How much calculation does it take to get the metal–oxygen distances of cubic strontium titanate right? The measured values come from "Neutron Total Scattering Studies of Group II Titanates (ATiO3, A2+ = Mg, Ca, Sr, Ba)" (2020, doi:10.1038/s41598-020-60475-8), where a sintered and ground ceramic was refined in the cubic structure at 290 K.

quantity, as the paper describes it    measured  unit  conditions  method                               source
bond length: Ti-O (six equivalent)     1.9534    Å     290 K       neutron total scattering refinement  this paper
bond length: Sr-O (twelve equivalent)  2.7625    Å     290 K       neutron total scattering refinement  this paper

These two distances are one measurement seen twice. In the cubic perovskite, Ti–O is half the cell edge and Sr–O is the edge divided by √2, so any calculation must miss both by the same percentage. The edge they imply is 3.907 Å. The median of three database cells, most without a stated temperature and spread over 0.5 % in volume, is 3.905 Å, so the sample looks ordinary. The paper notes some peak asymmetry from the instrument, but its model fits all the peaks, and its local and average structures agree. It puts the width of the Ti–O peak down to thermal disorder around six equal bonds. It quotes no uncertainty for either distance in its main text, and does not say whether they come from the diffraction fit or from the fit to the pair distribution function. The tabulated distances join mean atomic positions, which is what a calculation with static nuclei also gives.

The target is a mean miss of 0.5 % or less, about 0.01 Å in Ti–O. Zero-point and thermal motion typically lengthen a lattice by 0.1 to 0.5 % at room temperature, and the runs leave both out. A stricter target would test the missing motion as much as the functional. This accuracy is enough for building a model crystal, though not for its soft polar mode, which reacts strongly to small changes of the cell.

All runs use VASP 6.6.1 on the five-atom cubic cell. The first rung is a quick screen: PBE with a 4×4×4 k mesh, a 300 eV cutoff and a softer oxygen dataset. Two successive relaxations took 11 s of CPU time each on one rank of an Intel Xeon 6975P-C. The rung gives Ti–O as 1.966 Å, 0.6 % too long, and so narrowly fails. The pressure left in the cell is below 0.001 GPa, but that shows only that the relaxation has ended, not that the cutoff was high enough. The next rung should remove this numerical doubt with an 8×8×8 mesh, 600 eV and the standard oxygen dataset. It also changes the functional to LDA, which usually binds solids too tightly and should pull the bonds in.

In the input, ISIF = 3 lets the cell relax along with the atoms, and GGA = CA selects LDA.

Input:

    === INCAR ===
    SYSTEM = SrTiO3
    PREC     = Accurate       ! precision mode
    ENCUT    = 600            ! plane-wave cutoff, eV
    EDIFF    = 1E-6           ! SCF threshold, eV
    ISMEAR   = 0              ! smearing method
    SIGMA    = 0.03           ! smearing width, eV
    LREAL    = .False.        ! projectors in reciprocal space
    LASPH    = .True.         ! aspherical terms in the spheres
    NELM     = 80             ! most SCF steps
    ALGO     = Normal         ! electronic algorithm
    ISIF     = 3              ! what is computed and relaxed
    LWAVE    = .False.        ! write WAVECAR
    LCHARG   = .False.        ! write CHGCAR
    GGA      = CA             ! functional
    IBRION   = 2              ! ionic algorithm
    NSW      = 90             ! ionic steps
    EDIFFG   = -0.01          ! ionic threshold
    === KPOINTS ===
    regular mesh
    0
    Gamma
      8 8 8
      0 0 0
    === POSCAR ===
    SrTiO3
    1.0
        3.9052800000      0.0000000000      0.0000000000
        0.0000000000      3.9052800000      0.0000000000
        0.0000000000      0.0000000000      3.9052800000
    Sr Ti O
    1 1 3
    Direct
        0.5000000000      0.5000000000      0.5000000000
        0.0000000000      0.0000000000      0.0000000000
        0.5000000000      0.0000000000      0.0000000000
        0.0000000000      0.5000000000      0.0000000000
        0.0000000000      0.0000000000      0.5000000000
    === PAW datasets ===
    Sr_sv Ti_sv O (LDA set)

Command:

    mpirun -np 1 vasp_std > vasp.out

Printed output ([...] marks what is left out):

    --- OSZICAR ---
       1 F= -.44146239E+02 E0= -.44146239E+02  d E =-.441462E+02
       2 F= -.44138357E+02 E0= -.44138357E+02  d E =0.788181E-02
       3 F= -.44189782E+02 E0= -.44189782E+02  d E =-.435427E-01
    --- OUTCAR ---
    The static configuration has the point symmetry O_h .
     Subroutine INISYM returns: Found 48 space group operations
     Found     35 irreducible k-points:
    [...]
      in kB       -0.6055733     -0.6055733     -0.6055733     -0.0000000     -0.0000000      0.0000000
      external PRESSURE =      -0.6055733 kB  Pullay stress =       0.0000000 kB
    [...]
     VOLUME and BASIS-vectors are now :
      energy-cutoff  :      600.00
      volume of cell :       57.52
          direct lattice vectors                 reciprocal lattice vectors
         3.860104138 -0.000000000  0.000000000     0.259060368 -0.000000000  0.000000000
         0.000000000  3.860104138  0.000000000     0.000000000  0.259060368  0.000000000
        -0.000000000 -0.000000000  3.860104138    -0.000000000 -0.000000000  0.259060368
    [...]
     POSITION                                       TOTAL-FORCE (eV/Angst)
          1.93005      1.93005      1.93005         0.000000     -0.000000      0.000000
          0.00000      0.00000      0.00000        -0.000000      0.000000      0.000000
          1.93005     -0.00000      0.00000        -0.000000      0.000000      0.000000
          0.00000      1.93005      0.00000        -0.000000      0.000000      0.000000
         -0.00000     -0.00000      1.93005        -0.000000     -0.000000      0.000000
    [...]
      FREE ENERGIE OF THE ION-ELECTRON SYSTEM (eV)
      free  energy   TOTEN  =       -44.1897818415 eV
      energy  without entropy=      -44.1897818415  energy(sigma->0) =      -44.18978184
    [...]
     reached required accuracy - stopping structural energy minimisation
    [...]

Time: 50 s of wall time (50 s of CPU time) on 1 MPI rank of Intel Xeon 6975P-C (Granite Rapids), shared host; peak memory 0.2 GiB.

The run ends with "reached required accuracy". Titanium sits at the origin and an oxygen at 1.93005 Å along one axis, which is the Ti–O distance. The forces vanish by symmetry, so the cell edge is the only thing being optimised. LDA overshoots: its bonds are 1.2 % too short. Thermal lengthening would help, but even the top of the usual range leaves about 0.7 %, so most of the miss belongs to the functional. PBE adds the density gradient, which should cure the overbinding, at the risk of going too far the other way.

The input, as changes against the previous one (- removed, + added):

    -INCAR: GGA = CA
    +INCAR: GGA = PE
    -PAW: Sr_sv Ti_sv O (LDA set)
    +PAW: Sr_sv Ti_sv O (PBE set)

Command:

    mpirun -np 1 vasp_std > vasp.out

Output ([...] marks what is left out):

    --- OSZICAR ---
       1 F= -.40083731E+02 E0= -.40083731E+02  d E =-.400837E+02
       2 F= -.40089466E+02 E0= -.40089466E+02  d E =-.573458E-02
       3 F= -.40106902E+02 E0= -.40106902E+02  d E =-.231701E-01
    --- OUTCAR ---
    The static configuration has the point symmetry O_h .
     Subroutine INISYM returns: Found 48 space group operations
     Found     35 irreducible k-points:
    [...]
      in kB       -0.1674264     -0.1674264     -0.1674264      0.0000000      0.0000000     -0.0000000
      external PRESSURE =      -0.1674264 kB  Pullay stress =       0.0000000 kB
    [...]
     VOLUME and BASIS-vectors are now :
      energy-cutoff  :      600.00
      volume of cell :       61.17
          direct lattice vectors                 reciprocal lattice vectors
         3.940204829 -0.000000000 -0.000000000     0.253793913  0.000000000 -0.000000000
        -0.000000000  3.940204829 -0.000000000     0.000000000  0.253793913 -0.000000000
         0.000000000  0.000000000  3.940204829     0.000000000  0.000000000  0.253793913
    [...]
     POSITION                                       TOTAL-FORCE (eV/Angst)
          1.97010      1.97010      1.97010        -0.000000      0.000000      0.000000
          0.00000      0.00000      0.00000        -0.000000     -0.000000      0.000000
          1.97010     -0.00000     -0.00000        -0.000000     -0.000000      0.000000
         -0.00000      1.97010     -0.00000         0.000000     -0.000000      0.000000
          0.00000      0.00000      1.97010         0.000000      0.000000      0.000000
    [...]
      FREE ENERGIE OF THE ION-ELECTRON SYSTEM (eV)
      free  energy   TOTEN  =       -40.1069015645 eV
      energy  without entropy=      -40.1069015645  energy(sigma->0) =      -40.10690156
    [...]
     reached required accuracy - stopping structural energy minimisation
    [...]

The run used 1.9 min of wall time (1.9 min of CPU time) on 1 MPI rank of Intel Xeon Platinum 8175M at 2.50GHz (Skylake/Cascade Lake), shared host; peak memory 0.23 GiB.

The edge is now 3.940 Å and Ti–O is 1.970 Å, 0.9 % too long. Here the missing motion makes matters worse, since warming the computed crystal would stretch it further. This rung also exposes the first one. With the same functional and better settings, the miss grew from 0.6 to 0.9 %, so the coarse run owed part of its closeness to numerical error. A low cutoff tends to shrink a relaxed cell, which fits the sign, but mesh, cutoff and dataset changed together and their shares cannot be separated here.

PBEsol keeps the form of PBE but is adjusted for solids, and should land between the last two rungs. Its second relaxation, with tighter thresholds, starts from the cell found by the first.

The input, as changes against the previous one (- removed, + added):

    -INCAR: EDIFF = 1E-6
    -INCAR: EDIFFG = -0.01
    +INCAR: EDIFF = 1E-7
    +INCAR: EDIFFG = -0.005
    -INCAR: GGA = PE
    +INCAR: GGA = PS
    -POSCAR: 3.90528 0.00000 0.00000
    -POSCAR: 0.00000 3.90528 0.00000
    -POSCAR: 0.00000 0.00000 3.90528
    +POSCAR: 3.89475 0.00000 0.00000
    +POSCAR: 0.00000 3.89475 -0.00000
    +POSCAR: 0.00000 -0.00000 3.89475

Run as:

    mpirun -np 1 vasp_std > vasp.out

What it prints ([...] marks what is left out):

    --- OSZICAR ---
    N       E                     dE             d eps       ncg     rms          rms(c)
    [...]
    DAV:  17    -0.420221701542E+02    0.48075E-06   -0.10851E-06  2008   0.153E-02    0.169E-03
    DAV:  18    -0.420221701629E+02   -0.87321E-08   -0.88977E-08  1256   0.282E-03
       1 F= -.42022170E+02 E0= -.42022170E+02  d E =-.420222E+02
    --- OUTCAR ---
    The static configuration has the point symmetry O_h .
     Subroutine INISYM returns: Found 48 space group operations
     Found     35 irreducible k-points:
    [...]
      in kB       -0.0645281     -0.0645281     -0.0645281      0.0000000     -0.0000000      0.0000000
      external PRESSURE =      -0.0645281 kB  Pullay stress =       0.0000000 kB
    [...]
     VOLUME and BASIS-vectors are now :
      energy-cutoff  :      600.00
      volume of cell :       59.08
          direct lattice vectors                 reciprocal lattice vectors
         3.894747596  0.000000000  0.000000000     0.256756048  0.000000000  0.000000000
         0.000000000  3.894747596  0.000000000     0.000000000  0.256756048  0.000000000
         0.000000000  0.000000000  3.894747596     0.000000000  0.000000000  0.256756048
    [...]
     POSITION                                       TOTAL-FORCE (eV/Angst)
          1.94737      1.94737      1.94737         0.000000      0.000000      0.000000
          0.00000      0.00000      0.00000         0.000000      0.000000      0.000000
          1.94737      0.00000      0.00000         0.000000      0.000000      0.000000
          0.00000      1.94737      0.00000         0.000000      0.000000      0.000000
          0.00000      0.00000      1.94737         0.000000      0.000000      0.000000
    [...]
      FREE ENERGIE OF THE ION-ELECTRON SYSTEM (eV)
      free  energy   TOTEN  =       -42.0221701629 eV
      energy  without entropy=      -42.0221701629  energy(sigma->0) =      -42.02217016
    [...]
     reached required accuracy - stopping structural energy minimisation
    [...]

The run used 23 s of wall time (22 s of CPU time) on 1 MPI rank of Intel Xeon 6975P-C (Granite Rapids), shared host; peak memory 0.21 GiB.

A single ionic step suffices, and the edge stays at 3.895 Å. The leftover pressure is about 0.006 GPa, far too small to matter in so stiff an oxide. Counting both relaxations, PBEsol took 68 s of CPU time and LDA 73 s on the same type of processor, a difference that shared machines do not resolve.

Side by side, the four rungs read as follows.

quantity          unit  measured  PBE, coarse k mesh, 300 eV, fewer-electron or softer datasets where they exist: value, miss  LDA: value, miss        PBE: value, miss        PBEsol: value, miss
Ti–O bond length  Å     1.9534    1.966, +0.013 (+0.6 %)                                                                       1.930, −0.023 (−1.2 %)  1.970, +0.017 (+0.9 %)  1.947, −0.006 (−0.3 %)
Sr–O bond length  Å     2.7625    2.780, +0.018 (+0.6 %)                                                                       2.730, −0.033 (−1.2 %)  2.786, +0.024 (+0.9 %)  2.754, −0.008 (−0.3 %)

PBEsol misses by 0.3 % and is the first to meet the target, so the climb stops here. Is the agreement earned? The sign speaks for it: a crystal without zero-point or thermal motion ought to come out slightly too small, and this one does. Adding the usual lengthening would put PBEsol between about 0.2 % short and 0.2 % long. No large opposing errors are needed to explain the result, although the allowance is a general one and not computed for this crystal. A free-energy calculation at 290 K with anharmonic phonons would replace it with a number. The paper also measured the compound at 225 K, with the values only in its supplement; they could check a small part of the thermal share, but not the zero-point part. Simple harmonic phonons would be a poor guide, because the cubic phase gives way to a tetragonal one near 100 K and its static form is expected to be unstable against rotation of the octahedra. Nor does the second row add support, being tied to the first by geometry.

Four further levels were run with the same mesh and cutoff as the last three rungs, and none lacks a row.

quantity          unit  measured  PBE+D3(BJ): value, miss  r2SCAN: value, miss     RPBE: value, miss       AM05: value, miss
Ti–O bond length  Å     1.9534    1.957, +0.003 (+0.2 %)   1.956, +0.003 (+0.1 %)  1.987, +0.034 (+1.7 %)  1.950, −0.004 (−0.2 %)
Sr–O bond length  Å     2.7625    2.767, +0.005 (+0.2 %)   2.766, +0.004 (+0.1 %)  2.811, +0.048 (+1.7 %)  2.758, −0.005 (−0.2 %)

PBE+D3(BJ), r2SCAN and AM05 also meet the target, while RPBE, at 1.7 % too long, lies further out than any rung of the climb. The raw misses of r2SCAN and PBE+D3(BJ) are smaller than that of PBEsol, but both are already on the long side, and thermal lengthening would carry them further from the measurement. AM05, at 0.2 % too short, is also closer than PBEsol, and it lies on the short side, where a crystal without thermal motion should be. For PBE+D3(BJ) some compensation is likely, since the added attraction shortens bonds that PBE alone makes too long. These three and PBEsol together span about 0.5 %, roughly as much as the thermal allowance is uncertain, so one cell edge cannot rank them firmly.

The setting that mattered most is the GGA line of the input. Changing it from PE to PS, with mesh, cutoff and datasets untouched, shortened Ti–O by 0.023 Å. Going from the coarse to the full settings within PBE moved it by only 0.004 Å, and away from the measured value.
